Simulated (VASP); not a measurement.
# Lu2C (R-3m) in VASP: single point with PBEsol

Aim: the single point of Lu2C with PBEsol.

All numbers are computed with VASP 6.6.1; they aren't measurements. Logs are shortened: lines on timing, memory, paths and dates and some standing lists are left out, and cuts for length are marked.

## Step 1: The cell of the first run

It takes space group R-3m (No. 166, trigonal). The conventional cell has a = 3.495 Å, b = 3.495 Å, c = 17.513 Å, α = 90.00°, β = 90.00°, γ = 120.00°. Within 3.3 Å of Lu (site symmetry 3m) lie 3 C at 2.40 Å and 3 Lu at 3.29 Å. Within 3.2 Å of C (site symmetry -3m) lie 6 Lu at 2.40 Å.

## Step 2: Single point, PBEsol

File INCAR:

```
PREC     = Accurate       # precision mode
ENCUT    = 520            # plane-wave cutoff, eV
EDIFF    = 1E-6           # SCF threshold, eV
ISMEAR   = 0              # smearing method
SIGMA    = 0.1            # smearing width, eV
LREAL    = False          # projectors in reciprocal space
LASPH    = True           # aspherical terms in the spheres
NELM     = 100            # most SCF steps
ALGO     = Normal         # electronic algorithm
ISIF     = 2              # what is computed and relaxed
LWAVE    = False          # write WAVECAR
LCHARG   = False          # write CHGCAR
GGA      = PS             # functional
NBANDS   = 34             # bands
```

File KPOINTS:

```
regular mesh
0
Gamma
  10 10 10
```

File POSCAR:

```
Lu2C
1.0
    1.7472530000      1.0087770000      5.8376810000
   -1.7472530000      1.0087770000      5.8376810000
    0.0000000000     -2.0175540000      5.8376810000
Lu C
2 1
Direct
    0.2408270000      0.2408270000      0.2408270000
    0.7591730000      0.7591730000      0.7591730000
    0.5000000000      0.5000000000      0.5000000000
```

Potentials or basis: VASP PAW PBE potentials, release 64 (Lu, C).

Started as:

```
cat potpaw_PBE.64/Lu/POTCAR potpaw_PBE.64/C/POTCAR > POTCAR
mpirun -np 1 vasp_std > vasp.out
```

OUTCAR:

```text
PREC = Accurate
   ENCUT = 520
   EDIFF = 1E-6
   ISMEAR = 0
   LREAL = False
   LASPH = True
   NELM = 100
   ISIF = 2
   GGA = PS

 ion  position               nearest neighbor table
   1  0.241  0.241  0.241-   3 2.40   3 2.40   3 2.40   2 3.29   2 3.29   2 3.29
   2  0.759  0.759  0.759-   3 2.40   3 2.40   3 2.40   1 3.29   1 3.29   1 3.29
   3  0.500  0.500  0.500-   1 2.40   1 2.40   2 2.40   2 2.40   1 2.40   2 2.40

  LATTYP: Found a trigonal (rhomboedric) cell.
 ALAT       =     6.1764911997
 COS(alpha) =     0.8399491675

  Lattice vectors:

 A1 = (   1.7472530000,   1.0087770000,   5.8376810000)
 A2 = (  -1.7472530000,   1.0087770000,   5.8376810000)
 A3 = (   0.0000000000,  -2.0175540000,   5.8376810000)

Analysis of symmetry for initial positions (statically):
=====================================================================
 Subroutine PRICEL returns:
 Original cell was already a primitive cell.

 Routine SETGRP: Setting up the symmetry group for a
 trigonal (rhombohedral) supercell.

 Subroutine GETGRP returns: Found 12 space group operations
 (whereof 12 operations were pure point group operations)
 out of a pool of 12 trial point group operations.

The static configuration has the point symmetry D_3d.

Analysis of symmetry for dynamics (positions and initial velocities):
=====================================================================
 Subroutine PRICEL returns:
 Original cell was already a primitive cell.

 Routine SETGRP: Setting up the symmetry group for a
 trigonal (rhombohedral) supercell.

 Subroutine GETGRP returns: Found 12 space group operations
 (whereof 12 operations were pure point group operations)
 out of a pool of 12 trial point group operations.

The dynamic configuration has the point symmetry D_3d.

 Subroutine INISYM returns: Found 12 space group operations
 (whereof 12 operations are pure point group operations),
 and found     1 'primitive' translations

----------------------------------------------------------------------------------------

                                     Primitive cell

  volume of cell :      61.7366

  direct lattice vectors                    reciprocal lattice vectors
     1.747253000  1.008777000  5.837681000     0.286163481  0.165216561  0.057100299
    -1.747253000  1.008777000  5.837681000    -0.286163481  0.165216561  0.057100299
     0.000000000 -2.017554000  5.837681000     0.000000000 -0.330433122  0.057100299

  length of vectors
     6.176491200  6.176491200  6.176491205     0.335330425  0.335330425  0.335330422

  position of ions in fractional coordinates (direct lattice)
     0.240827000  0.240827000  0.240827000
     0.759173000  0.759173000  0.759173000
     0.500000000  0.500000000  0.500000000

  ion indices of the primitive-cell ions
   primitive index   ion index
                 1           1
                 2           2
                 3           3

----------------------------------------------------------------------------------------

 KPOINTS: regular mesh

Automatic generation of k-mesh.
 Grid dimensions read from file:
 generate k-points for:   10   10   10

 Generating k-lattice:

  Cartesian coordinates                     Fractional coordinates (reciprocal lattice)
     0.028616348  0.016521656  0.005710030     0.100000000 -0.000000000 -0.000000000
    -0.028616348  0.016521656  0.005710030    -0.000000000  0.100000000 -0.000000000
     0.000000000 -0.033043312  0.005710030    -0.000000000 -0.000000000  0.100000000

  Length of vectors
     0.033533042  0.033533042  0.033533042

  Shift w.r.t. Gamma in fractional coordinates (k-lattice)
     0.000000000  0.000000000  0.000000000

 Subroutine IBZKPT returns following result:
 ===========================================

 Found    116 irreducible k-points:

 Following reciprocal coordinates:
            Coordinates               Weight
  0.000000  0.000000  0.000000      1.000000
  0.100000  0.000000  0.000000      6.000000
  0.200000  0.000000  0.000000      6.000000
  0.300000  0.000000  0.000000      6.000000
  0.400000 -0.000000  0.000000      6.000000
  0.500000  0.000000 -0.000000      3.000000
[... 16 lines left out ...]
  0.300000  0.300000 -0.000000      6.000000
  0.400000  0.300000  0.000000     12.000000
 [... further k-points ...]
   k-points           NKPTS =    116   k-points in BZ     NKDIM =    116   number of bands    NBANDS=     34
   number of dos      NEDOS =    301   number of ions     NIONS =      3
   total plane-waves  NPLWV = 110592
   dimension x,y,z NGX =    48 NGY =   48 NGZ =   48
   dimension x,y,z NGXF=    96 NGYF=   96 NGZF=   96
   ions per type =               2   1
   NGX,Y,Z   is equivalent  to a cutoff of  12.92, 12.92, 12.92 a.u.
   NGXF,Y,Z  is equivalent  to a cutoff of  25.84, 25.84, 25.84 a.u.
 SYSTEM =  unknown system
   PREC   = accura    normal or accurate (medium, high low for compatibility)
   ISTART =      0    job   : 0-new  1-cont  2-samecut
   ICHARG =      2    charge: 1-file 2-atom 10-const
   ISPIN  =      1    spin polarized calculation?
   LNONCOLLINEAR =      F non collinear calculations
   LSORBIT =      F    spin-orbit coupling
   LASPH  =      T    aspherical Exc in radial PAW
   ENCUT  =  520.0 eV  38.22 Ry    6.18 a.u.  11.48 11.48 11.48*2*pi/ulx,y,z
   NELM   =    100;   NELMIN=  2; NELMDL= -5     # of ELM steps
   EDIFF  = 0.1E-05   stopping-criterion for ELM
   LREAL  =      F    real-space projection
   EDIFFG = 0.1E-04   stopping-criterion for IOM
   NSW    =      0    number of steps for IOM
   IBRION =     -1    ionic relax: 0-MD 1-quasi-New 2-CG
   NFREE  =      0    steps in history (QN), initial steepest desc. (CG)
   ISIF   =      2    stress and relaxation
   ISYM   =      2    0-nonsym 1-usesym 2-fastsym
   POTIM  = 0.5000    time-step for ionic-motion
   TEBEG  =    0.0;   TEEND  =   0.0 temperature during run
   PSTRESS=    0.0 pullay stress
   NELECT =      54.0000    total number of electrons
   NUPDOWN=      -1.0000    fix difference up-down
   EMIN   =  10.00;   EMAX   =-10.00  energy-range for DOS
   EFERMI =   0.00;   METHOD = LEGACY
   ISMEAR =     0;   SIGMA  =   0.10  broadening in eV -4-tet -1-fermi 0-gaus
   EFERMI_NEDOS =   21; number of points for ismear=-14 and -15
   IALGO  =     38    algorithm
   IMIX   =      4    mixing-type and parameters
     AMIX     =   0.40;   BMIX     =  1.00
     AMIX_MAG =   1.60;   BMIX_MAG =  1.00
  volume/ion in A,a.u.               =      20.58       138.87
  Fermi-wavevector in a.u.,A,eV,Ry     =   1.565640  2.958630 33.350987  2.451228
  Thomas-Fermi vector in A             =   2.668086
   LORBIT       =      0    0 simple, 1 ext, 2 COOP (PROOUT), +10 PAW based schemes
   GGA     = PS    functional components
   LHFCALC =     F    Hartree Fock is set to
   AEXX    =    0.0000 exact exchange contribution
   IVDW    =     0    specifies the selected vdW correction
   LEPSILON=     F    determine dielectric tensor
   LRPA    =     F    only Hartree local field effects (RPA)
 non-spin polarized calculation
 Gauss-broadening in eV      SIGMA  =   0.10
  energy-cutoff  :      520.00
  volume of cell :       61.74
 maximum number of plane-waves:      1707
 NGX is ok and might be reduce to    48
   NGX = 23   NGY = 23   NGZ = 23

 number of electron      53.9999998 magnetization

 Free energy of the ion-electron system (eV)
  ---------------------------------------------------
  ext. energy  EPLUGINS =         0.00000000
  ---------------------------------------------------
  free energy    TOTEN  =       -20.64115414 eV

  energy without entropy =      -20.62877353  energy(sigma->0) =      -20.63496383

 E-fermi :   2.3519     XC(G=0): -11.1084

 val. band max:        2.3505738811   @ k =  -0.4000   0.2000  -0.0000
 cond. band min:       2.3584703357   @ k =  -0.3000   0.5000   0.1000
 fundamental gap:      0.0078964546
 Fermi energy:         2.3519292091

 k-point     1 :       0.0000    0.0000    0.0000
  band No.  band energies     occupation
      1     -53.1193      2.00000
      2     -53.0856      2.00000
      3     -24.1154      2.00000
      4     -23.6707      2.00000
      5     -23.6707      2.00000
      6     -23.6024      2.00000
[... 26 lines left out ...]
     33       7.2058      0.00000
     34       8.2067      0.00000

 k-point     2 :       0.1000    0.0000    0.0000
  band No.  band energies     occupation
      1     -53.1168      2.00000
      2     -53.0846      2.00000
      3     -24.1011      2.00000
      4     -23.7136      2.00000
      5     -23.6819      2.00000
      6     -23.6379      2.00000
[... 26 lines left out ...]
     33       7.5200      0.00000
     34       8.2568      0.00000

 k-point     3 :       0.2000    0.0000    0.0000
  band No.  band energies     occupation
      1     -53.1102      2.00000
      2     -53.0824      2.00000
      3     -24.0650      2.00000
      4     -23.8166      2.00000
      5     -23.7246      2.00000
      6     -23.7102      2.00000
[... 26 lines left out ...]
     33       7.3093      0.00000
     34       8.5770      0.00000

 k-point     4 :       0.3000    0.0000    0.0000
  band No.  band energies     occupation
      1     -53.1013      2.00000
      2     -53.0802      2.00000
      3     -24.0370      2.00000
      4     -23.9328      2.00000
      5     -23.8068      2.00000
      6     -23.7441      2.00000
[... 26 lines left out ...]
     33       7.8372      0.00000
     34       8.3122      0.00000

 k-point     5 :       0.4000   -0.0000    0.0000
  band No.  band energies     occupation
      1     -53.0930      2.00000
      2     -53.0796      2.00000
      3     -24.0709      2.00000
      4     -24.0051      2.00000
      5     -23.8154      2.00000
      6     -23.7707      2.00000
[... 621 lines left out ...]
 k-point    22 :      -0.2000    0.2000    0.0000
  band No.  band energies     occupation
      1     -53.0973      2.00000
      2     -53.0791      2.00000
      3     -24.0334      2.00000
      4     -23.9320      2.00000
      5     -23.8792      2.00000
      6     -23.7382      2.00000
[... 26 lines left out ...]
     33       7.7618      0.00000
     34       9.3384      0.00000

 k-point    23 :       0.3000    0.3000   -0.0000
  band No.  band energies     occupation
      1     -53.1011      2.00000
      2     -53.0803      2.00000
      3     -24.0491      2.00000
      4     -23.9587      2.00000
      5     -23.7797      2.00000
      6     -23.7556      2.00000
[... 26 lines left out ...]
     33       7.4697      0.00000
     34       8.0715      0.00000

 k-point    24 :       0.4000    0.3000    0.0000
  band No.  band energies     occupation
      1     -53.0959      2.00000
      2     -53.0794      2.00000
      3     -24.0618      2.00000
      4     -24.0035      2.00000
      5     -23.8162      2.00000
      6     -23.7593      2.00000
[... 26 lines left out ...]
     33       8.3640      0.00000
     34       8.4822      0.00000

 [... further k-points ...]

------------------------ aborting loop because EDIFF is reached ----------------------------------------

  FORCE on cell =-STRESS in cart. coord.  units (eV):
  Direction    XX          YY          ZZ          XY          YZ          ZX
  --------------------------------------------------------------------------------------
  -------------------------------------------------------------------------------------
  Total       -0.9688983     -0.9688983     -0.5313382      0.0000000      0.0000000      0.0000000
  in kB      -25.1446845    -25.1446850    -13.7892002      0.0000000      0.0000000      0.0000000
  external PRESSURE =     -21.3595232 kB  Pullay stress =       0.0000000 kB

 VOLUME and BASIS-vectors are now :
 -----------------------------------------------------------------------------
  energy-cutoff  :      520.00
  volume of cell :       61.74
      direct lattice vectors                 reciprocal lattice vectors
     1.747253000  1.008777000  5.837681000     0.286163481  0.165216561  0.057100299
    -1.747253000  1.008777000  5.837681000    -0.286163481  0.165216561  0.057100299
     0.000000000 -2.017554000  5.837681000     0.000000000 -0.330433122  0.057100299

 POSITION                                       TOTAL-FORCE (eV/Angst)
 -----------------------------------------------------------------------------------
      0.00000      0.00000      4.21761        -0.000000      0.000000     -0.011584
      0.00000      0.00000     13.29543        -0.000000      0.000000      0.011584
      0.00000      0.00000      8.75652         0.000000     -0.000000      0.000000
 -----------------------------------------------------------------------------------
    total drift:                                0.000000      0.000000     -0.000000

  FREE ENERGIE OF THE ION-ELECTRON SYSTEM (eV)
  ---------------------------------------------------
  free  energy   TOTEN  =       -20.6411541370 eV

  energy  without entropy=      -20.6287735311  energy(sigma->0) =      -20.63496383
```

Wall time 11 min (1 thread of AMD EPYC 7R43 (Zen 3), shared host); peak memory 0.45 GiB.

What came out:

* Free energy: -20.6412 eV
* Pressure: -2.1 GPa
* Largest force: 0.012 eV/Å
* Band gap on the k mesh: zero (bands 27 and 28 overlap by 0.22 eV)

Forces in eV/Å, atoms in the order of the input:
```
Lu   0.000  0.000 -0.012
Lu   0.000  0.000  0.012
C    0.000  0.000  0.000
```

Stress tensor (GPa, compression positive):
```
-2.51  0.00  0.00
 0.00 -2.51  0.00
 0.00  0.00 -1.38
```

Levels at points of the mesh, in eV from the Fermi level:
```
           k point  band 24  band 25  band 26  band 27  band 28  band 29  band 30  band 31
(0.00, 0.00, 0.00)    -3.85    -2.22    -1.26    -1.26     2.53     2.53     2.67     4.68
(0.50, 0.00, 0.00)    -3.52    -1.67    -1.13    -0.32    -0.08     0.86     4.09     4.44
(0.50, 0.50, 0.00)    -3.85    -1.58    -1.24    -0.35    -0.17     1.50     4.12     4.94
(0.50, 0.50, 0.50)    -4.15    -1.18    -1.18    -0.64     1.14     2.78     2.78     4.09
```

Caveat: the PAW data sets were made with another functional, which shifts forces and pressure a little; spin-orbit coupling is left out, which moves the levels of the heavy elements.
